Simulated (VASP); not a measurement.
# GW on GaSe

How does the gap of GaSe change from the starting functional to GW? The cell has space group P6_3/mmc. The start is a cell from a database of measured crystal structures.

Calculated with VASP 6.6.1; PBE; plane waves and PAW (Ga_d_GW, Se_GW), in the first sound run; inputs show where later runs differ.

The database entry behind the starting cell differs from later determinations by our own check (a about 0.4 % short), so it need not match the best structure at ambient conditions.

### 1. The starting structure

The structure is hexagonal, space group P6_3/mmc (No. 194). The conventional cell has a = 3.742 Å, b = 3.742 Å, c = 15.919 Å, α = 90.00°, β = 90.00°, γ = 120.00°. Nearest to Ga lie 1 Ga at 2.32 Å and 3 Se at 2.48 Å. Se has 3 Ga at 2.48 Å nearest. Farther neighbours and most contacts between anions are not listed.

Structure file:

```cif
data_structure
_symmetry_space_group_name_H-M 'P6_3/mmc'
_symmetry_Int_Tables_number 194
_cell_length_a 3.7420
_cell_length_b 3.7420
_cell_length_c 15.9190
_cell_angle_alpha 90.000
_cell_angle_beta 90.000
_cell_angle_gamma 120.000
_cell_volume 193.04
loop_
_atom_site_label
_atom_site_type_symbol
_atom_site_symmetry_multiplicity
_atom_site_Wyckoff_symbol
_atom_site_fract_x
_atom_site_fract_y
_atom_site_fract_z
_atom_site_occupancy
Ga1 Ga 4 f 0.33333 0.66667 0.17700 1
Se1 Se 4 f 0.33333 0.66667 0.60000 1
```

### 2. Ground state

The orbitals come from a self-consistent PBE run with a tight EDIFF and a narrow smearing. KPOINTS_OPT adds the bands along a path, which shows whether the mesh holds the band edges.

INCAR

```
SYSTEM = GaSe
PREC = Accurate
ENCUT = 430
EDIFF = 1E-08
NELM = 100
ISMEAR = 0
SIGMA = 0.01
LREAL = .FALSE.
ALGO = Normal
GGA = PE
NBANDS = 47
LORBIT = 11
LWAVE = .TRUE.
LCHARG = .FALSE.
KPAR = 4
```

POSCAR

```
GaSe
1.0
    3.7420000000      0.0000000000      0.0000000000
   -1.8710000000      3.2406670610      0.0000000000
    0.0000000000      0.0000000000     15.9190000000
Ga Se
4 4
Direct
    0.3333333333      0.6666666667      0.1770000000
    0.6666666667      0.3333333333      0.6770000000
    0.3333333333      0.6666666667      0.3230000000
    0.6666666667      0.3333333333      0.8230000000
    0.3333333333      0.6666666667      0.6000000000
    0.6666666667      0.3333333333      0.1000000000
    0.3333333333      0.6666666667      0.9000000000
    0.6666666667      0.3333333333      0.4000000000
```

KPOINTS

```
Automatic mesh
0
Gamma
6 6 1
0 0 0
```

KPOINTS_OPT

```
Line mode
8
Line-mode
Reciprocal
  0.00000000   0.00000000   0.00000000 GAMMA
  0.50000000   0.00000000   0.00000000 M

  0.50000000   0.00000000   0.00000000 M
  0.33333333   0.33333333   0.00000000 K

  0.33333333   0.33333333   0.00000000 K
  0.00000000   0.00000000   0.00000000 GAMMA

  0.00000000   0.00000000   0.00000000 GAMMA
  0.00000000   0.00000000   0.50000000 A

  0.00000000   0.00000000   0.50000000 A
  0.50000000   0.00000000   0.50000000 L

  0.50000000   0.00000000   0.50000000 L
  0.33333333   0.33333333   0.50000000 H

  0.33333333   0.33333333   0.50000000 H
  0.00000000   0.00000000   0.50000000 A

  0.50000000   0.00000000   0.50000000 L
  0.50000000   0.00000000   0.00000000 M

  0.33333333   0.33333333   0.00000000 K
  0.33333333   0.33333333   0.50000000 H
```

The projector-augmented-wave data sets are Ga_d_GW and Se_GW (PBE family, release 64).

Launch:

```console
$ mpirun -np 8 vasp_std
```

What it wrote:

```text
[banner, memory and clock lines left out]
running    8 mpi-ranks, on    1 nodes
 distrk:  each k-point on    2 cores,    4 groups
 distr:  one band on    1 cores,    2 groups

 POSCAR found type information on POSCAR GaSe
 POSCAR found :  2 types and       8 ions
|                                                                             |
|           W    W    AA    RRRRR   N    N  II  N    N   GGGG   !!!           |
|           W    W   A  A   R    R  NN   N  II  NN   N  G    G  !!!           |
|           W    W  A    A  R    R  N N  N  II  N N  N  G       !!!           |
|           W WW W  AAAAAA  RRRRR   N  N N  II  N  N N  G  GGG   !            |
|           WW  WW  A    A  R   R   N   NN  II  N   NN  G    G                |
|           W    W  A    A  R    R  N    N  II  N    N   GGGG   !!!           |
|                                                                             |
|     For optimal performance we recommend to set                             |
|       NCORE = 2 up to number-of-cores-per-socket                            |
|     NCORE specifies how many cores store one orbital (NPAR=cpu/NCORE).      |
|     This setting can greatly improve the performance of VASP for DFT.       |
|     The default, NCORE=1 might be grossly inefficient on modern             |
|     multi-core architectures or massively parallel machines. Do your        |
|     Unfortunately you need to use the default for GW and RPA                |
|     calculations (for HF NCORE is supported but not extensively tested      |
|     yet).                                                                   |
|                                                                             |

 LDA part: xc-table for (Slater+PW92), standard interpolation
|                                                                             |
|           W    W    AA    RRRRR   N    N  II  N    N   GGGG   !!!           |
|           W    W   A  A   R    R  NN   N  II  NN   N  G    G  !!!           |
|           W    W  A    A  R    R  N N  N  II  N N  N  G       !!!           |
|           W WW W  AAAAAA  RRRRR   N  N N  II  N  N N  G  GGG   !            |
|           WW  WW  A    A  R   R   N   NN  II  N   NN  G    G                |
|           W    W  A    A  R    R  N    N  II  N    N   GGGG   !!!           |
|                                                                             |
|     The number of bands has been changed from the values supplied in        |
|     The orbitals not found in the WAVECAR file will be initialized with     |
|     random numbers, which is usually adequate. For correlated               |
|     calculations, however, you should redo the groundstate calculation.     |
|     I found NBANDS = 47. Now, NBANDS = 48.                                  |
|                                                                             |

 POSCAR, INCAR and KPOINTS ok, starting setup
 FFT: planning ... GRIDC
 FFT: planning ... GRID_SOFT
 FFT: planning ... GRID
 WAVECAR not read
 entering main loop
       N       E                     dE             d eps       ncg     rms          rms(c)
DAV:   1     0.796615371084E+03    0.79662E+03   -0.33151E+04   672   0.169E+03
DAV:   2     0.831237902727E+02   -0.71349E+03   -0.69321E+03   752   0.485E+02
DAV:   3    -0.226358245176E+02   -0.10576E+03   -0.10186E+03   864   0.219E+02
DAV:   4    -0.303033095298E+02   -0.76675E+01   -0.76317E+01  1032   0.564E+01
DAV:   5    -0.304950323855E+02   -0.19172E+00   -0.19159E+00   920   0.938E+00    0.802E+00
DAV:   6    -0.300272857807E+02    0.46775E+00   -0.81168E-01  1064   0.153E+01    0.466E+00
DAV:   7    -0.299522839728E+02    0.75002E-01   -0.59043E-01   848   0.353E+00    0.954E-01
DAV:   8    -0.299555368446E+02   -0.32529E-02   -0.43814E-02   976   0.168E+00    0.243E-01
DAV:   9    -0.299552698199E+02    0.26702E-03   -0.11522E-02   888   0.938E-01    0.718E-02
DAV:  10    -0.299556009287E+02   -0.33111E-03   -0.17889E-03   960   0.469E-01    0.286E-02
DAV:  11    -0.299556451162E+02   -0.44188E-04   -0.19778E-04   944   0.206E-01    0.163E-02
DAV:  12    -0.299556833988E+02   -0.38283E-04   -0.67196E-05   856   0.421E-02    0.460E-03
DAV:  13    -0.299556863055E+02   -0.29067E-05   -0.62821E-06   920   0.164E-02    0.196E-03
DAV:  14    -0.299556868528E+02   -0.54738E-06   -0.14507E-06   864   0.744E-03    0.835E-04
DAV:  15    -0.299556867896E+02    0.63263E-07   -0.33931E-07   912   0.743E-03    0.279E-04
DAV:  16    -0.299556868593E+02   -0.69740E-07   -0.23553E-08   616   0.109E-03    0.767E-05
DAV:  17    -0.299556868652E+02   -0.58644E-08   -0.31651E-09   464   0.440E-04
   1 F= -.29955687E+02 E0= -.29955687E+02  d E =-.200421E-11
 Start KPOINTS_OPT (optional k-point list driver)
k-point batch [1-7\72]
       N       E                     dE             ncg
DAV:   1     0.217858957985E+04   -0.36682E+04      688
DAV:   2    -0.289258831833E+04   -0.50712E+04      760
DAV:   3    -0.369439966724E+04   -0.80181E+03      856
DAV:   4    -0.375156411474E+04   -0.57164E+02      960
DAV:   5    -0.375360911646E+04   -0.20450E+01      952
DAV:   6    -0.375368749124E+04   -0.78375E-01      944
DAV:   7    -0.375369077817E+04   -0.32869E-02      992
DAV:   8    -0.375369087484E+04   -0.96673E-04      960
DAV:   9    -0.375369087788E+04   -0.30311E-05     1016
DAV:  10    -0.375369087797E+04   -0.99541E-07      800
DAV:  11    -0.375369087798E+04   -0.62487E-08      608
[...]
k-point batch [71-72\72]
       N       E                     dE             ncg
DAV:   1     0.127243939483E+05   -0.43982E+04      192
DAV:   2     0.113186991393E+05   -0.14057E+04      216
DAV:   3     0.111181444456E+05   -0.20055E+03      232
DAV:   4     0.111026538509E+05   -0.15491E+02      288
DAV:   5     0.111022945450E+05   -0.35931E+00      264
DAV:   6     0.111022834998E+05   -0.11045E-01      272
DAV:   7     0.111022830179E+05   -0.48190E-03      272
DAV:   8     0.111022830072E+05   -0.10623E-04      296
DAV:   9     0.111022830069E+05   -0.31051E-06      272
DAV:  10     0.111022830069E+05   -0.41655E-08      200
 writing wavefunctions
```

The job ended after 62 s (8 MPI ranks of Intel Xeon 6975P-C (Granite Rapids), shared host; peak memory 1.9 GiB).

The logs omit lines about the potential files and the build; timing stands in the text.

From OUTCAR (step 2):

```text
ion  position               nearest neighbor table
   1  0.333  0.667  0.177-   3 2.32   6 2.48   6 2.48   6 2.48
   2  0.667  0.333  0.677-   4 2.32   5 2.48   5 2.48   5 2.48
   3  0.333  0.667  0.323-   1 2.32   8 2.48   8 2.48   8 2.48
   4  0.667  0.333  0.823-   2 2.32   7 2.48   7 2.48   7 2.48
   5  0.333  0.667  0.600-   2 2.48   2 2.48   2 2.48
   6  0.667  0.333  0.100-   1 2.48   1 2.48   1 2.48
   7  0.333  0.667  0.900-   4 2.48   4 2.48   4 2.48
   8  0.667  0.333  0.400-   3 2.48   3 2.48   3 2.48

  LATTYP: Found a hexagonal cell.
 ALAT       =     3.7420000000
 C/A-ratio  =     4.2541421700

 Subroutine GETGRP returns: Found 24 space group operations
 (whereof 12 operations were pure point group operations)

The static configuration has the point symmetry D_3d.
 The point group associated with its full space group is D_6h.

 Found      7 irreducible k-points:

   k-points           NKPTS =      7   k-points in BZ     NKDIM =      7   number of bands    NBANDS=     48

   dimension x,y,z NGX =    28 NGY =   28 NGZ =  108
   dimension x,y,z NGXF=    56 NGYF=   56 NGZF=  216

   ENCUT  =  430.0 eV  31.60 Ry    5.62 a.u.   6.33  6.33 26.92*2*pi/ulx,y,z

   NELECT =      76.0000    total number of electrons

 k-points in reciprocal lattice and weights: Automatic mesh
   0.00000000  0.00000000  0.00000000       0.028
   0.16666667  0.00000000  0.00000000       0.167
   0.33333333  0.00000000  0.00000000       0.167
   0.50000000  0.00000000  0.00000000       0.083
   0.16666667  0.16666667  0.00000000       0.167
   0.33333333  0.16666667  0.00000000       0.333
   0.33333333  0.33333333  0.00000000       0.056

 average (electrostatic) potential at core
       1 -67.1246       2 -67.1246       3 -67.1246       4 -67.1246       5 -54.9573
       6 -54.9573       7 -54.9573       8 -54.9573

 E-fermi :   3.3800

 k-point     1 :       0.0000    0.0000    0.0000
  band No.  band energies     occupation
    ...
     34       2.2834      2.00000
     35       2.2834      2.00000
     36       2.4243      2.00000
     37       2.4243      2.00000
     38       3.3374      2.00000
     39       4.5215      0.00000
     40       5.5404      0.00000
     41       5.8170      0.00000
     42       5.8968      0.00000
     43       7.3208      0.00000
    ...

 k-point     2 :       0.1667    0.0000    0.0000
  band No.  band energies     occupation
    ...
     34       1.8623      2.00000
     35       1.8927      2.00000
     36       2.0754      2.00000
     37       2.1097      2.00000
     38       3.0257      2.00000
     39       5.8131      0.00000
     40       5.8756      0.00000
     41       6.1531      0.00000
     42       6.2201      0.00000
     43       7.4347      0.00000
    ...

 k-point     3 :       0.3333    0.0000    0.0000
  band No.  band energies     occupation
    ...
     34       1.2448      2.00000
     35       1.2823      2.00000
     36       1.4966      2.00000
     37       1.8372      2.00000
     38       1.9713      2.00000
     39       4.7397      0.00000
     40       5.2292      0.00000
     41       5.4576      0.00000
     42       5.7205      0.00000
     43       7.3837      0.00000
    ...

  Total        2.4762465      2.4762465      6.0412754      0.0000000      0.0000000     -0.0000000
  in kB       20.5518290     20.5518290     50.1401045      0.0000000      0.0000000     -0.0000000
  external PRESSURE =      30.4145875 kB  Pullay stress =       0.0000000 kB

  energy-cutoff  :      430.00
  volume of cell :      193.04
      direct lattice vectors                 reciprocal lattice vectors
     3.742000000  0.000000000  0.000000000     0.267236772  0.154289222  0.000000000
    -1.871000000  3.240667061  0.000000000     0.000000000  0.308578444  0.000000000
     0.000000000  0.000000000 15.919000000     0.000000000  0.000000000  0.062818016

 POSITION                                       TOTAL-FORCE (eV/Angst)
 -----------------------------------------------------------------------------------
     -0.00000      2.16044      2.81766         0.000000      0.000000     -1.245373
      1.87100      1.08022     10.77716        -0.000000      0.000000     -1.245373
     -0.00000      2.16044      5.14184         0.000000     -0.000000      1.245373
      1.87100      1.08022     13.10134        -0.000000     -0.000000      1.245373
     -0.00000      2.16044      9.55140         0.000000     -0.000000      0.242951
      1.87100      1.08022      1.59190         0.000000     -0.000000      0.242951
     -0.00000      2.16044     14.32710         0.000000     -0.000000     -0.242951
      1.87100      1.08022      6.36760         0.000000     -0.000000     -0.242951
 -----------------------------------------------------------------------------------
    total drift:                                0.000000     -0.000000      0.000000

  FREE ENERGIE OF THE ION-ELECTRON SYSTEM (eV)
  ---------------------------------------------------
  free  energy   TOTEN  =       -29.9556868652 eV

  energy  without entropy=      -29.9556868652  energy(sigma->0) =      -29.95568687

 total charge
# of ion       s       p       d       tot
------------------------------------------
    1        0.897   0.764   9.947  11.608
    2        0.897   0.764   9.947  11.608
    3        0.897   0.764   9.947  11.608
    4        0.897   0.764   9.947  11.608
    5        1.463   2.311   0.030   3.804
    6        1.463   2.311   0.030   3.804
    7        1.463   2.311   0.030   3.804
    8        1.463   2.311   0.030   3.804
--------------------------------------------------
tot          9.440  12.298  39.910  61.648

[... 3 further parts left out ...]
```

Numbers from this step:

- free energy (TOTEN): -29.96 eV
- Fermi energy: 3.38 eV
- pressure: 3.041 GPa
- least gap on mesh and path: 1.184 eV
- least direct gap on mesh and path: 1.184 eV

The highest empty bands on the path are converged less tightly, to about 0.1 eV. Electronic bands along the path, in eV, zero at the valence-band top; v1 is the highest filled band, c1 the lowest empty one:

```csv
point,v4,v3,v2,v1,c1,c2,c3,c4
Γ,-1.05,-0.91,-0.91,0.00,1.18,2.20,2.48,2.56
0.43 of the way,-1.63,-1.44,-1.21,-0.56,2.11,2.59,2.62,2.67
M,-2.31,-2.14,-2.09,-1.92,1.24,1.29,1.91,2.08
0.43 of the way,-2.53,-2.52,-2.00,-1.92,1.88,1.93,2.04,2.74
K,-2.32,-2.32,-2.16,-2.16,1.34,1.94,2.84,2.84
0.57 of the way,-2.02,-1.87,-1.15,-0.71,2.58,2.92,2.95,3.06
Γ,-1.05,-0.91,-0.91,0.00,1.18,2.20,2.48,2.56
0.57 of the way,-1.00,-0.93,-0.93,-0.38,1.48,2.07,2.49,2.54
A,-0.96,-0.96,-0.87,-0.87,1.82,1.82,2.52,2.52
0.43 of the way,-1.50,-1.50,-0.78,-0.78,2.25,2.25,2.71,2.71
L,-2.21,-2.21,-2.17,-2.17,1.51,1.51,1.73,1.73
0.43 of the way,-2.35,-2.35,-2.06,-2.06,1.95,1.95,2.30,2.30
H,-2.71,-2.71,-1.91,-1.91,1.60,1.60,2.64,2.64
0.43 of the way,-2.50,-2.50,-1.21,-1.21,2.57,2.57,2.96,2.96
A,-0.96,-0.96,-0.87,-0.87,1.82,1.82,2.52,2.52
jump to L,-2.21,-2.21,-2.17,-2.17,1.51,1.51,1.73,1.73
0.43 of the way,-2.25,-2.24,-2.12,-2.02,1.31,1.48,1.75,1.95
M,-2.31,-2.14,-2.09,-1.92,1.24,1.29,1.91,2.08
jump to K,-2.32,-2.32,-2.16,-2.16,1.34,1.94,2.84,2.84
0.43 of the way,-2.49,-2.49,-2.02,-2.02,1.39,1.85,2.75,2.75
H,-2.71,-2.71,-1.91,-1.91,1.60,1.60,2.64,2.64
```

Of the projections kept (Ga, Se), the largest for each band there; the rest of the weight can lie on other orbitals:

```csv
point,v4,v3,v2,v1,c1,c2,c3,c4
Γ,Se 0.86,Se 0.86,Se 0.86,Se 0.70,Ga 0.51,Se 0.58,Ga 0.63,Ga 0.68
M,Se 0.79,Se 0.82,Se 0.78,Se 0.51,Ga 0.65,Se 0.52,Ga 0.50,Ga 0.57
K,Ga 0.56,Ga 0.56,Se 0.85,Se 0.85,Ga 0.58,Se 0.51,Ga 0.60,Ga 0.60
Γ,Se 0.86,Se 0.86,Se 0.86,Se 0.70,Ga 0.51,Se 0.58,Ga 0.63,Ga 0.68
A,Se 0.85,Se 0.85,Se 0.65,Se 0.65,Se 0.54,Se 0.54,Ga 0.64,Ga 0.64
L,Se 0.53,Se 0.53,Se 0.78,Se 0.78,Ga 0.57,Ga 0.57,Ga 0.55,Ga 0.55
```

The cell has a gap of 1.18 eV on mesh and path and a pressure of +3.0 GPa, which holds the misfit of the given cell and coordinates with this functional, and any error of cutoff, mesh and data sets. Spin-orbit coupling is left out, which can shift or reorder these edges. Forces of up to 1.2 eV/Å remain in these settings.

(Part 1 of 4 ends here.)

[Lines on the potential files, build, host, timing and source positions are cut from VASP's logs without a mark.]

[Logs are printed without paths, hosts, clocks, repeated set-up lines and the standing remarks that a program may print on its own settings, such as how far it seeks lower states.]

[Hosts, paths, dates, database ids (printed as entryN), source tags and the programs' standing remarks are cut or masked in the printed files.]

[Pressures printed for these runs are not shown converged in the cutoff: they can be off by several GPa and have the wrong sign.]

[In band tables of VASP the shares of atoms and orbitals are scaled to a sum of 1 inside the atoms' spheres.]
